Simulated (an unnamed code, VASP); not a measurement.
**Cross-check of BaTiO3 between VASP and the unnamed code**

Aim: how closely do two programs agree when they are given the same cell, functional and k mesh? The cell is taken from a series of runs on this material, whose earlier steps may have relaxed, scaled, displaced or heated it; both programs get it as it stands.

Main program and level: unnamed code; plane waves, with VASP 6.6.1 beside it; PBEsol.

### Step 1. Starting point

It takes space group P4mm (No. 99, tetragonal). The conventional cell has a = 3.942 Å, b = 3.942 Å, c = 3.992 Å, α = 90.00°, β = 90.00°, γ = 90.00°. Nearest to O lie 2 Ti at 1.86 to 2.13 Å and 4 Ba at 2.79 Å. Nearest to O lie 2 Ti at 1.97 Å and 4 Ba at 2.76 to 2.85 Å. Nearest to Ti lie 6 O at 1.86 to 2.13 Å. Nearest to Ba lie 12 O at 2.76 to 2.85 Å. Farther neighbours and most contacts between anions are not listed.

Structure file:

```xyz
5
Lattice="3.9420 0.0000 0.0000 0.0000 3.9420 0.0000 0.0000 0.0000 3.9919" Properties=species:S:1:pos:R:3 pbc="T T T"
O     1.9710    1.9710    0.0893
O     1.9710    0.0000    2.0582
O     0.0000    1.9710    2.0582
Ti    1.9710    1.9710    1.9494
Ba    0.0000    0.0000    0.0045
```

### Step 2. VASP: zone-centre phonons, PBEsol

Second derivatives magnify differences that forces hide, and they need a tight electronic threshold.

Lines of VASP's logs that name or quote its potential files are left out.

Contents of INCAR:

```
SYSTEM = BaTiO3
PREC = Accurate
ENCUT = 600
EDIFF = 1E-08
NELM = 120
ISMEAR = 0
SIGMA = 0.01
LREAL = .FALSE.
ALGO = Normal
GGA = PS
NBANDS = 26
LASPH = .TRUE.
LORBIT = 11
LWAVE = .FALSE.
LCHARG = .FALSE.
ISIF = 2
IBRION = 8
LEPSILON = .TRUE.
GGA_COMPAT = .FALSE.
EFERMI = MIDGAP
KPAR = 2
```

Contents of POSCAR:

```
BaTiO3
1.0
    3.9419831475      0.0000000000      0.0000000000
    0.0000000000      3.9419831475      0.0000000000
    0.0000000000      0.0000000000      3.9919164768
O Ti Ba
3 1 1
Direct
    0.5000000000      0.5000000000      0.0223675553
    0.5000000000      0.0000000000      0.5155916473
    0.0000000000      0.5000000000      0.5155916473
    0.5000000000      0.5000000000      0.4883249491
    0.0000000000      0.0000000000      0.0011242011
```

Contents of KPOINTS:

```
Automatic mesh
0
Gamma
8 8 8
0 0 0
```

PAW data sets: O, Ti_sv and Ba_sv (PBE family, release 64).

Started as:

```sh
> mpirun -np 2 vasp_std
```

Numbers of over 12 decimals in the logs are rounded to 6 here.

The log of the run:

```text
[banner, memory and clock lines left out]
running    2 mpi-ranks, on    1 nodes
 distrk:  each k-point on    1 cores,    2 groups
 distr:  one band on    1 cores,    1 groups

 POSCAR found type information on POSCAR O TiBa
 POSCAR found :  3 types and       5 ions
|                                                                             |
|               ----> ADVICE to this user running VASP <----                  |
|                                                                             |
|     You enforced a specific xc type in the INCAR file but a different       |
|     [... a line on the potential file left out ...]
|     I HOPE YOU KNOW WHAT YOU ARE DOING!                                     |
|                                                                             |

 LDA part: xc-table for (Slater+PW92), standard interpolation
 POSCAR, INCAR and KPOINTS ok, starting setup
 FFT: planning ... GRIDC
 FFT: planning ... GRID_SOFT
 FFT: planning ... GRID
 WAVECAR not read
 entering main loop
       N       E                     dE             d eps       ncg     rms          rms(c)
DAV:   1     0.478562561498E+03    0.47856E+03   -0.23113E+04  3900   0.187E+03
DAV:   2     0.113770782939E+01   -0.47742E+03   -0.46073E+03  4534   0.487E+02
DAV:   3    -0.495446642090E+02   -0.50682E+02   -0.50211E+02  5444   0.151E+02
DAV:   4    -0.519680491310E+02   -0.24234E+01   -0.24199E+01  5872   0.293E+01
DAV:   5    -0.520357195722E+02   -0.67670E-01   -0.67657E-01  5286   0.387E+00    0.238E+01
DAV:   6    -0.421179928682E+02    0.99177E+01   -0.59121E+01  5618   0.724E+01    0.999E+00
DAV:   7    -0.421080816442E+02    0.99112E-02   -0.94636E+00  5178   0.223E+01    0.695E+00
DAV:   8    -0.419817852866E+02    0.12630E+00   -0.11852E+00  5034   0.104E+01    0.236E+00
DAV:   9    -0.419879734694E+02   -0.61882E-02   -0.22726E-01  4950   0.333E+00    0.951E-01
DAV:  10    -0.419849877898E+02    0.29857E-02   -0.10575E-01  5086   0.225E+00    0.782E-01
DAV:  11    -0.419783840821E+02    0.66037E-02   -0.45656E-02  5890   0.171E+00    0.196E-01
DAV:  12    -0.419778116560E+02    0.57243E-03   -0.28186E-03  4844   0.526E-01    0.527E-02
DAV:  13    -0.419781548533E+02   -0.34320E-03   -0.27580E-03  5820   0.423E-01    0.157E-01
DAV:  14    -0.419777767871E+02    0.37807E-03   -0.13763E-03  5496   0.284E-01    0.196E-02
DAV:  15    -0.419777785691E+02   -0.17820E-05   -0.64695E-05  4486   0.522E-02    0.325E-03
DAV:  16    -0.419777786161E+02   -0.46992E-07   -0.22802E-06  5700   0.102E-02    0.390E-03
DAV:  17    -0.419777784193E+02    0.19680E-06   -0.98202E-07  4528   0.554E-03    0.500E-04
DAV:  18    -0.419777784374E+02   -0.18141E-07   -0.52382E-08  4422   0.203E-03    0.105E-03
DAV:  19    -0.419777784412E+02   -0.37658E-08   -0.24851E-08  3284   0.148E-03
   1 F= -.41977778E+02 E0= -.41977778E+02  d E =0.000000E+00
 Linear response reoptimize wavefunctions to high precision
DAV:   1    -0.419777784357E+02    0.54974E-08   -0.12926E-08  4900   0.896E-04
DAV:   2    -0.419777784357E+02   -0.85038E-10   -0.81770E-10  2366   0.215E-04
 Linear response G [H, r] |phi>, progress :
  Direction:   1
       N       E                     dE             d eps       ncg     rms
RMM:   1    -0.137778832149E+03   -0.13778E+03   -0.19036E+03  5937   0.668E+02
RMM:   2    -0.142376049036E+03   -0.45972E+01   -0.98683E+01  7260   0.557E+01
RMM:   3    -0.145753244530E+03   -0.33772E+01   -0.28051E+01  9193   0.178E+01
RMM:   4    -0.146406057881E+03   -0.65281E+00   -0.71571E+00  9840   0.796E+00
RMM:   5    -0.146612055728E+03   -0.20600E+00   -0.25575E+00 10038   0.421E+00
RMM:   6    -0.146719263233E+03   -0.10721E+00   -0.12588E+00  9993   0.245E+00
RMM:   7    -0.146760475077E+03   -0.41212E-01   -0.54775E-01 10083   0.153E+00
RMM:   8    -0.146777833805E+03   -0.17359E-01   -0.18233E-01 10064   0.990E-01
RMM:   9    -0.146790661839E+03   -0.12828E-01   -0.18573E-01  9976   0.671E-01
RMM:  10    -0.146797487871E+03   -0.68260E-02   -0.86514E-02  9742   0.473E-01
RMM:  11    -0.146805152342E+03   -0.76645E-02   -0.87964E-02  9625   0.338E-01
RMM:  12    -0.146808668093E+03   -0.35158E-02   -0.29087E-02  9521   0.249E-01
RMM:  13    -0.146810180247E+03   -0.15122E-02   -0.31924E-02  9460   0.187E-01
RMM:  14    -0.146811479633E+03   -0.12994E-02   -0.77311E-03  9397   0.143E-01
RMM:  15    -0.146812229933E+03   -0.75030E-03   -0.11434E-02  9335   0.111E-01
RMM:  16    -0.146812907927E+03   -0.67799E-03   -0.33329E-03  9278   0.889E-02
RMM:  17    -0.146813172149E+03   -0.26422E-03   -0.35676E-03  9200   0.719E-02
RMM:  18    -0.146813401132E+03   -0.22898E-03   -0.43437E-03  9130   0.598E-02
RMM:  19    -0.146813514986E+03   -0.11385E-03   -0.53730E-03  9084   0.515E-02
RMM:  20    -0.146813607618E+03   -0.92632E-04   -0.26378E-03  8982   0.458E-02
[...]
RMM:  24    -0.765994486940E+00    0.52081E-07   -0.17515E-06 21080   0.124E-03    0.379E-05
RMM:  25    -0.765994510735E+00   -0.23796E-07   -0.22843E-06 21224   0.119E-03    0.506E-05
RMM:  26    -0.765994479848E+00    0.30888E-07   -0.16449E-06 20668   0.115E-03    0.467E-05
RMM:  27    -0.765994515370E+00   -0.35523E-07   -0.21283E-06 21454   0.111E-03    0.556E-05
RMM:  28    -0.765994575155E+00   -0.59785E-07   -0.13076E-06 20761   0.107E-03    0.618E-05
[...]
RMM:   7    -0.749269989589E+00   -0.18071E-03   -0.81706E-05  8740   0.356E-02    0.471E-03
RMM:   8    -0.749366456294E+00   -0.96467E-04   -0.36431E-05  9073   0.191E-02    0.172E-03
RMM:   9    -0.749404031489E+00   -0.37575E-04   -0.18840E-05  9245   0.107E-02    0.639E-04
RMM:  10    -0.749413431373E+00   -0.93999E-05   -0.10893E-05  9107   0.658E-03    0.314E-04
RMM:  11    -0.749412004181E+00    0.14272E-05   -0.85867E-06  9427   0.418E-03    0.194E-04
RMM:  12    -0.749415883387E+00   -0.38792E-05   -0.77250E-06  9275   0.291E-03    0.104E-04
RMM:  13    -0.749413236382E+00    0.26470E-05   -0.51960E-06  9433   0.214E-03    0.860E-05
RMM:  14    -0.749414392885E+00   -0.11565E-05   -0.38706E-06  9330   0.171E-03    0.221E-05
[...]
RMM:  20    -0.749415085788E+00   -0.35675E-07   -0.12850E-06  9454   0.909E-04    0.384E-05
RMM:  21    -0.749415038851E+00    0.46936E-07   -0.82620E-07  9085   0.875E-04    0.512E-05
RMM:  22    -0.749415112529E+00   -0.73677E-07   -0.11335E-06  9104   0.843E-04    0.460E-05
RMM:  23    -0.749415164093E+00   -0.51565E-07   -0.10637E-06  9229   0.816E-04    0.421E-05
RMM:  24    -0.749415367648E+00   -0.20355E-06   -0.91228E-07  9127   0.808E-04    0.205E-05
RMM:  25    -0.749415422686E+00   -0.55038E-07   -0.90553E-07  9330   0.777E-04    0.164E-05
RMM:  26    -0.749415421252E+00    0.14337E-08   -0.64040E-07  9587   0.757E-04    0.189E-05
RMM:  27    -0.749415431614E+00   -0.10362E-07   -0.52976E-07  9419   0.743E-04    0.191E-05
 first order change of Fermi-energy  -0.88285E+00
 force on displaced ion       4 direction 3 :  -0.000   0.000  -8.751
 Born effective charge ion    4 direction 3 :   0.000   0.000   6.237
 Linear response progress:
  Degree of freedom:   8/  9
       N       E                     dE             d eps       ncg     rms          rms(c)
RMM:   1    -0.195141800745E+00   -0.19514E+00    0.12670E-01 18652   0.187E+00
RMM:   2    -0.199803697670E+00   -0.46619E-02   -0.38705E-02 18549   0.501E-01    0.691E-02
RMM:   3    -0.200032774197E+00   -0.22908E-03   -0.55264E-03 19390   0.205E-01    0.536E-02
RMM:   4    -0.200189239181E+00   -0.15646E-03   -0.75059E-04 19040   0.962E-02    0.164E-02
RMM:   5    -0.200304757875E+00   -0.11552E-03   -0.16871E-04 21077   0.381E-02    0.878E-03
RMM:   6    -0.200360455923E+00   -0.55698E-04   -0.41362E-05 20960   0.190E-02    0.327E-03
RMM:   7    -0.200387441024E+00   -0.26985E-04   -0.20115E-05 20256   0.114E-02    0.135E-03
RMM:   8    -0.200387289353E+00    0.15167E-06   -0.12189E-05 20673   0.694E-03    0.740E-04
RMM:   9    -0.200388045095E+00   -0.75574E-06   -0.11615E-05 21651   0.454E-03    0.576E-04
RMM:  10    -0.200389126760E+00   -0.10817E-05   -0.64652E-06 21784   0.299E-03    0.415E-04
RMM:  11    -0.200391505937E+00   -0.23792E-05   -0.49975E-06 19710   0.247E-03    0.161E-04
RMM:  12    -0.200391064766E+00    0.44117E-06   -0.22853E-06 20510   0.184E-03    0.204E-04
RMM:  13    -0.200391914817E+00   -0.85005E-06   -0.22445E-06 21184   0.149E-03    0.944E-05
RMM:  14    -0.200392452365E+00   -0.53755E-06   -0.15642E-06 21600   0.122E-03    0.345E-05
[...]
RMM:  20    -0.200392730199E+00   -0.14903E-07   -0.36724E-07 21285   0.661E-04    0.705E-05
RMM:  21    -0.200392712589E+00    0.17611E-07   -0.33355E-07 20650   0.635E-04    0.866E-05
RMM:  22    -0.200392763687E+00   -0.51099E-07   -0.29672E-07 20717   0.612E-04    0.805E-05
RMM:  23    -0.200392670279E+00    0.93409E-07   -0.37050E-07 20288   0.599E-04    0.108E-04
RMM:  24    -0.200392580024E+00    0.90255E-07   -0.22409E-07 20573   0.585E-04    0.134E-04
RMM:  25    -0.200392602004E+00   -0.21980E-07   -0.30707E-07 20270   0.566E-04    0.133E-04
RMM:  26    -0.200392597160E+00    0.48439E-08   -0.26281E-07 19043   0.554E-04    0.137E-04
RMM:  27    -0.200392596454E+00    0.70581E-09   -0.25294E-07 18279   0.544E-04    0.140E-04
 first order change of Fermi-energy  -0.25365E-04
 force on displaced ion       5 direction 1 :  -7.335   0.000  -0.000
 Born effective charge ion    5 direction 1 :   2.757   0.000   0.000
 Linear response progress:
  Degree of freedom:   9/  9
       N       E                     dE             d eps       ncg     rms          rms(c)
RMM:   1    -0.196689554145E+00   -0.19669E+00    0.12666E-01  8203   0.188E+00
RMM:   2    -0.201217957224E+00   -0.45284E-02   -0.40342E-02  7975   0.503E-01    0.726E-02
RMM:   3    -0.201444237038E+00   -0.22628E-03   -0.53835E-03  8267   0.207E-01    0.560E-02
RMM:   4    -0.201556657953E+00   -0.11242E-03   -0.76115E-04  8001   0.974E-02    0.301E-02
RMM:   5    -0.201704969541E+00   -0.14831E-03   -0.17053E-04  8051   0.547E-02    0.965E-03
RMM:   6    -0.201738107695E+00   -0.33138E-04   -0.52960E-05  8467   0.253E-02    0.591E-03
RMM:   7    -0.201772805806E+00   -0.34698E-04   -0.23104E-05  8864   0.139E-02    0.233E-03
RMM:   8    -0.201791147385E+00   -0.18342E-04   -0.92203E-06  9172   0.805E-03    0.690E-04
RMM:   9    -0.201789604898E+00    0.15425E-05   -0.48494E-06  9062   0.524E-03    0.680E-04
RMM:  10    -0.201793350325E+00   -0.37454E-05   -0.28781E-06  9174   0.351E-03    0.256E-04
RMM:  11    -0.201794755588E+00   -0.14053E-05   -0.21817E-06  9111   0.261E-03    0.117E-04
RMM:  12    -0.201794748642E+00    0.69459E-08   -0.19565E-06  9182   0.198E-03    0.161E-04
RMM:  13    -0.201795152343E+00   -0.40370E-06   -0.10432E-06  9498   0.160E-03    0.145E-04
RMM:  14    -0.201794665695E+00    0.48665E-06    0.25209E-07  8932   0.137E-03    0.261E-04
[...]
RMM:  25    -0.201796838700E+00   -0.58654E-08   -0.50712E-07  8707   0.702E-04    0.167E-05
RMM:  26    -0.201796813911E+00    0.24789E-07   -0.38219E-07  9049   0.693E-04    0.188E-05
RMM:  27    -0.201796818445E+00   -0.45332E-08   -0.56818E-07  9041   0.680E-04    0.214E-05
RMM:  28    -0.201796821719E+00   -0.32745E-08   -0.45393E-07  8528   0.670E-04    0.234E-05
RMM:  29    -0.201796825474E+00   -0.37547E-08   -0.63445E-07  7879   0.662E-04    0.261E-05
RMM:  30    -0.201796829375E+00   -0.39007E-08   -0.39701E-07  7619   0.655E-04    0.282E-05
RMM:  31    -0.201796838806E+00   -0.94314E-08   -0.61288E-07  8670   0.649E-04    0.287E-05
RMM:  32    -0.201796843788E+00   -0.49824E-08   -0.40050E-07  8062   0.642E-04    0.296E-05
 first order change of Fermi-energy   0.14328E+00
 force on displaced ion       5 direction 3 :   0.000   0.000  -7.131
 Born effective charge ion    5 direction 3 :   0.000   0.000   2.817
 Born effective charges drift removed
 Linear response finished
```

(Continued in part 2 of 3.)

[Lines on the potential files, build, host, timing and source positions are cut from VASP's logs without a mark.]

[Logs are printed without paths, hosts, clocks, repeated set-up lines and the standing remarks that a program may print on its own settings, such as how far it seeks lower states.]

[Hosts, paths, dates, database ids (printed as entryN), source tags and the programs' standing remarks are cut or masked in the printed files.]

[VASP runs that did not converge can be left out without a line of their own.]
